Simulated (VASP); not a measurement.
Input of a VASP 6.6.1 run:

Contents of INCAR:

```
SYSTEM = Si
  ALGO = Normal
  EDIFF = 1E-6
  ENCUT = 500
  GGA = PE
  GGA_COMPAT = .FALSE.
  ISIF = 2
  ISMEAR = 0
  LASPH = .TRUE.
  LCHARG = .TRUE.
  LELF = .TRUE.
  LREAL = .FALSE.
  LVHAR = .TRUE.
  LWAVE = .FALSE.
  NBANDS = 16
  NELM = 120
  PREC = Accurate
  SIGMA = 0.02
```

The input KPOINTS:

```
k-points
0
G
  18 18 9
  0 0 0
```

File POSCAR:

```
Si
1.0
    4.0245882543      0.0000000000      0.0000000000
   -2.0122941272      3.4853956680      0.0000000000
    0.0000000000      0.0000000000      6.1931671123
Si
4
Direct
    0.3333333333      0.6666666667      0.0606629648
    0.6666666667      0.3333333333      0.5606629648
    0.3333333333      0.6666666667      0.4393370352
    0.6666666667      0.3333333333      0.9393370352
```

Potentials or basis: VASP PAW PBE potentials, release 64 (Si).

The run is started by

```bash
$ cat potpaw_PBE.64/Si/POTCAR > POTCAR
$ mpirun -np 1 vasp_std > vasp.out
```

Task: What does it give for the pressure?

Result: -4.4 GPa.

Task: Predict the largest force.

Result: 0.321 eV/Å.

Task: What does it give for the band gap on the k mesh?

Result: 0.08 eV.

Forces on the atoms (eV/Å):
```
Si   0.000  0.000 -0.321
Si   0.000  0.000 -0.321
Si   0.000  0.000  0.321
Si   0.000  0.000  0.321
```

Caveat: the cell stands under tension; an odd mesh through Γ misses points on the zone boundary, where band edges can lie.

Cost: the PBE single point behind this (4 atoms in its input) took 2.6 min on one MPI rank of Intel Xeon Platinum 8488C (Sapphire Rapids). The host was shared with other jobs, which can slow a run.
